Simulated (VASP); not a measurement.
# ZrZn (R-3m) in VASP: notebook

The runs below take ZrZn through single point, with PBEsol.

All numbers are computed with VASP 6.6.1; they aren't measurements. Logs are shortened: lines on timing, memory, paths and dates and some standing lists are left out, and cuts for length are marked.

## 1. The cell of the first run

Symmetry: R-3m, No. 166, trigonal system. The conventional cell has a = 4.734 Å, b = 4.734 Å, c = 5.740 Å, α = 90.00°, β = 90.00°, γ = 120.00°. Within 3.8 Å of Zr (site symmetry -3m) lie 8 Zn at 2.87 to 2.90 Å and 6 Zr at 3.34 Å. Within 3.8 Å of Zn (site symmetry -3m) lie 8 Zr at 2.87 to 2.90 Å and 6 Zn at 3.34 Å.

## 2. Single point, PBEsol

INCAR

```
PREC = Accurate ; ENCUT = 520
EDIFF = 1E-7 ; ISMEAR = -1
SIGMA = 0.1 ; LREAL = F
LASPH = T ; NELM = 80
ALGO = Normal ; ISIF = 2
LWAVE = F ; LCHARG = F
GGA = PS ; NBANDS = 19
```

KPOINTS

```
Automatic mesh
0
Gamma
  10 10 10
```

POSCAR

```
ZrZn
1.0
    3.3360000000     -0.0111200000     -0.0111200000
   -0.0111200000      3.3360000000     -0.0111200000
   -0.0111200000     -0.0111200000      3.3360000000
Zr Zn
1 1
Direct
    0.5000000000      0.5000000000      0.5000000000
    0.0000000000      0.0000000000      0.0000000000
```

Potentials or basis: VASP PAW PBE potentials, release 64 (Zr_sv, Zn).

Run with:

```bash
$ cat potpaw_PBE.64/Zr_sv/POTCAR potpaw_PBE.64/Zn/POTCAR > POTCAR
$ mpirun -np 1 vasp_std > vasp.out
```

OUTCAR:

```text
PREC = Accurate
   ENCUT = 520
   EDIFF = 1E-7
   ISMEAR = -1
   LREAL = F
   LASPH = T
   NELM = 80
   ISIF = 2
   GGA = PS

 ion  position               nearest neighbor table
   1  0.500  0.500  0.500-   2 2.87   2 2.87   2 2.90   2 2.90   2 2.90   2 2.90   2 2.90   2 2.90

   2  0.000  0.000  0.000-   1 2.87   1 2.87   1 2.90   1 2.90   1 2.90   1 2.90   1 2.90   1 2.90

  LATTYP: Found a trigonal (rhomboedric) cell.
 ALAT       =     3.3360370665
 COS(alpha) =    -0.0066554077

  Lattice vectors:

 A1 = (   3.3360000000,  -0.0111200000,  -0.0111200000)
 A2 = (  -0.0111200000,   3.3360000000,  -0.0111200000)
 A3 = (  -0.0111200000,  -0.0111200000,   3.3360000000)

Analysis of symmetry for initial positions (statically):
=====================================================================
 Subroutine PRICEL returns:
 Original cell was already a primitive cell.

 Routine SETGRP: Setting up the symmetry group for a
 trigonal (rhombohedral) supercell.

 Subroutine GETGRP returns: Found 12 space group operations
 (whereof 12 operations were pure point group operations)
 out of a pool of 12 trial point group operations.

The static configuration has the point symmetry D_3d.

Analysis of symmetry for dynamics (positions and initial velocities):
=====================================================================
 Subroutine PRICEL returns:
 Original cell was already a primitive cell.

 Routine SETGRP: Setting up the symmetry group for a
 trigonal (rhombohedral) supercell.

 Subroutine GETGRP returns: Found 12 space group operations
 (whereof 12 operations were pure point group operations)
 out of a pool of 12 trial point group operations.

The dynamic configuration has the point symmetry D_3d.

 Subroutine INISYM returns: Found 12 space group operations
 (whereof 12 operations are pure point group operations),
 and found     1 'primitive' translations

----------------------------------------------------------------------------------------

                                     Primitive cell

  volume of cell :      37.1248

  direct lattice vectors                    reciprocal lattice vectors
     3.336000000 -0.011120000 -0.011120000     0.299766876  0.001002565  0.001002565
    -0.011120000  3.336000000 -0.011120000     0.001002565  0.299766876  0.001002565
    -0.011120000 -0.011120000  3.336000000     0.001002565  0.001002565  0.299766876

[... 74 lines left out ...]
   PREC   = accura    normal or accurate (medium, high low for compatibility)
   ISTART =      0    job   : 0-new  1-cont  2-samecut
   ICHARG =      2    charge: 1-file 2-atom 10-const
   ISPIN  =      1    spin polarized calculation?
   LNONCOLLINEAR =      F non collinear calculations
   LSORBIT =      F    spin-orbit coupling
   LASPH  =      T    aspherical Exc in radial PAW
   ENCUT  =  520.0 eV  38.22 Ry    6.18 a.u.   6.20  6.20  6.20*2*pi/ulx,y,z
   NELM   =     80;   NELMIN=  2; NELMDL= -5     # of ELM steps
   EDIFF  = 0.1E-06   stopping-criterion for ELM
   LREAL  =      F    real-space projection
   EDIFFG = 0.1E-05   stopping-criterion for IOM
   NSW    =      0    number of steps for IOM
   IBRION =     -1    ionic relax: 0-MD 1-quasi-New 2-CG
   NFREE  =      0    steps in history (QN), initial steepest desc. (CG)
   ISIF   =      2    stress and relaxation
   ISYM   =      2    0-nonsym 1-usesym 2-fastsym
   POTIM  = 0.5000    time-step for ionic-motion
   TEBEG  =    0.0;   TEEND  =   0.0 temperature during run
   PSTRESS=    0.0 pullay stress
   NELECT =      24.0000    total number of electrons
   NUPDOWN=      -1.0000    fix difference up-down
   EMIN   =  10.00;   EMAX   =-10.00  energy-range for DOS
   EFERMI =   0.00;   METHOD = LEGACY
   ISMEAR =    -1;   SIGMA  =   0.10  broadening in eV -4-tet -1-fermi 0-gaus
   EFERMI_NEDOS =   21; number of points for ismear=-14 and -15
   IALGO  =     38    algorithm
   IMIX   =      4    mixing-type and parameters
     AMIX     =   0.40;   BMIX     =  1.00
     AMIX_MAG =   1.60;   BMIX_MAG =  1.00
  volume/ion in A,a.u.               =      18.56       125.27
  Fermi-wavevector in a.u.,A,eV,Ry     =   1.415546  2.674994 27.262959  2.003771
  Thomas-Fermi vector in A             =   2.536973
   LORBIT       =      0    0 simple, 1 ext, 2 COOP (PROOUT), +10 PAW based schemes
   GGA     = PS    functional components
   LHFCALC =     F    Hartree Fock is set to
   AEXX    =    0.0000 exact exchange contribution
   IVDW    =     0    specifies the selected vdW correction
   LEPSILON=     F    determine dielectric tensor
   LRPA    =     F    only Hartree local field effects (RPA)
 non-spin polarized calculation
  energy-cutoff  :      520.00
  volume of cell :       37.12
 maximum number of plane-waves:      1021
 NGX is ok and might be reduce to    28
   NGX = 13   NGY = 13   NGZ = 13

 number of electron      23.9999992 magnetization

 Free energy of the ion-electron system (eV)
  ---------------------------------------------------
  ext. energy  EPLUGINS =         0.00000000
  ---------------------------------------------------
  free energy    TOTEN  =       -11.25717289 eV

  energy without entropy =      -11.23051249  energy(sigma->0) =      -11.24384269

 E-fermi :   6.6611     XC(G=0): -11.5894

 val. band max:        6.5522628001   @ k =   0.5000   0.2000   0.1000
 cond. band min:       6.6935867001   @ k =   0.5000   0.3000  -0.0000
 fundamental gap:      0.1413239000
 Fermi energy:         6.6611205511

 k-point     1 :       0.0000    0.0000    0.0000
  band No.  band energies     occupation
      1     -42.1569      2.00000
      2     -20.0499      2.00000
      3     -20.0400      2.00000
      4     -20.0400      2.00000
      5      -1.2258      2.00000
      6      -0.6250      2.00000
[... 505 lines left out ...]
      6      -0.5089      2.00000
[... 11 lines left out ...]
     18      15.5319      0.00000
     19      16.4946      0.00000

 [... further k-points ...]
[... 5 lines left out ...]
  --------------------------------------------------------------------------------------
  -------------------------------------------------------------------------------------
  Total       -0.9313014     -0.9313014     -0.9313014      0.1078761      0.1078761      0.1078761
  in kB      -40.1917782    -40.1917782    -40.1917782      4.6555609      4.6555609      4.6555609
  external PRESSURE =     -40.1917782 kB  Pullay stress =       0.0000000 kB

 VOLUME and BASIS-vectors are now :
 -----------------------------------------------------------------------------
  energy-cutoff  :      520.00
  volume of cell :       37.12
      direct lattice vectors                 reciprocal lattice vectors
     3.336000000 -0.011120000 -0.011120000     0.299766876  0.001002565  0.001002565
    -0.011120000  3.336000000 -0.011120000     0.001002565  0.299766876  0.001002565
    -0.011120000 -0.011120000  3.336000000     0.001002565  0.001002565  0.299766876

 POSITION                                       TOTAL-FORCE (eV/Angst)
 -----------------------------------------------------------------------------------
      1.65688      1.65688      1.65688         0.000000      0.000000      0.000000
      0.00000      0.00000      0.00000        -0.000000     -0.000000      0.000000
 -----------------------------------------------------------------------------------
    total drift:                               -0.000000      0.000000      0.000000

  FREE ENERGIE OF THE ION-ELECTRON SYSTEM (eV)
  ---------------------------------------------------
  free  energy   TOTEN  =       -11.2571728852 eV

  energy  without entropy=      -11.2305124910  energy(sigma->0) =      -11.24384269
```

OSZICAR:

```text
N       E                     dE             d eps       ncg     rms          rms(c)
DAV:   1     0.188999783046E+03    0.18900E+03   -0.12811E+04  4448   0.163E+03
DAV:   2     0.194408215842E+01   -0.18706E+03   -0.18164E+03  4566   0.368E+02
DAV:   3    -0.114306258568E+02   -0.13375E+02   -0.13217E+02  6806   0.928E+01
DAV:   4    -0.119882452110E+02   -0.55762E+00   -0.55256E+00  5736   0.123E+01
DAV:   5    -0.119986601421E+02   -0.10415E-01   -0.10412E-01  5538   0.169E+00    0.113E+01
DAV:   6    -0.113387470093E+02    0.65991E+00   -0.16504E+00  5541   0.190E+01    0.466E+00
DAV:   7    -0.112660446147E+02    0.72702E-01   -0.35197E-01  5995   0.549E+00    0.111E+00
DAV:   8    -0.112588669429E+02    0.71777E-02   -0.33110E-02  5169   0.255E+00    0.711E-01
DAV:   9    -0.112572483733E+02    0.16186E-02   -0.81948E-03  5200   0.926E-01    0.566E-02
DAV:  10    -0.112571649467E+02    0.83427E-04   -0.56689E-04  5378   0.203E-01    0.432E-02
DAV:  11    -0.112571726338E+02   -0.76871E-05   -0.22896E-05  6169   0.623E-02    0.740E-03
DAV:  12    -0.112571728886E+02   -0.25474E-06   -0.21891E-06  5678   0.198E-02    0.136E-03
DAV:  13    -0.112571728852E+02    0.33251E-08   -0.90707E-08  3066   0.362E-03
   1 F= -.11257173E+02 E0= -.11243843E+02  d E =-.266604E-01
```

It took 1.8 min on 1 thread of Intel Xeon 8259CL, shared host; peak memory 0.22 GiB.

What came out:

```
Free energy            : -11.2572 eV
Pressure               : -4.0 GPa
Band gap on the k mesh : zero (bands 12 and 13 overlap by 0.28 eV)
```

Caveat: the cell stands under tension; the PAW data sets were made with another functional, which shifts forces and pressure a little.

## 3. Single point, PBEsol

INCAR

```
PREC = Accurate
ENCUT = 520
EDIFF = 1E-6
ISMEAR = -1
SIGMA = 0.1
LREAL = F
LASPH = T
NELM = 60
ALGO = Normal
ISIF = 2
LWAVE = F
LCHARG = F
GGA = PS
NBANDS = 19
```

KPOINTS

```
regular mesh
0
Gamma
  10 10 10
```

POSCAR

```
ZrZn
1.0
    3.3360000000     -0.0055600000     -0.0055600000
   -0.0055600000      3.3360000000     -0.0055600000
   -0.0055600000     -0.0055600000      3.3360000000
Zr Zn
1 1
Direct
    0.5000000000      0.5000000000      0.5000000000
    0.0000000000      0.0000000000      0.0000000000
```

Potentials or basis: VASP PAW PBE potentials, release 64 (Zr_sv, Zn).

Run with:

```bash
$ cat potpaw_PBE.64/Zr_sv/POTCAR potpaw_PBE.64/Zn/POTCAR > POTCAR
$ mpirun -np 1 vasp_std > vasp.out
```

It took 95 s on 1 thread of Intel Xeon 8259CL, shared host; peak memory 0.22 GiB.

It converged, with:

```yaml
Free_energy: -11.2580 eV
Pressure: -4.0 GPa
Band_gap_on_the_k_mesh: zero (bands 12 and 13 overlap by 0.30 eV)
```

Stress tensor (GPa, compression positive):
```
-4.01  0.23  0.23
 0.23 -4.01  0.23
 0.23  0.23 -4.01
```

Levels at points of the mesh, in eV from the Fermi level:
```
           k point  band 9  band 10  band 11  band 12  band 13  band 14  band 15  band 16
(0.00, 0.00, 0.00)   -6.95    -6.95    -0.89    -0.89     3.43     3.44     3.44     5.45
(0.50, 0.00, 0.00)   -6.92    -4.26    -4.08    -0.60     0.67     0.70     3.50     5.06
(0.50, 0.50, 0.00)   -6.74    -4.37    -0.44    -0.31    -0.27     2.04     2.04     4.77
(0.50, 0.50, 0.50)   -6.73    -2.72    -2.72    -2.70     0.35     4.91     4.91     5.74
```

Caveat: the cell stands under tension; the PAW data sets were made with another functional, which shifts forces and pressure a little.
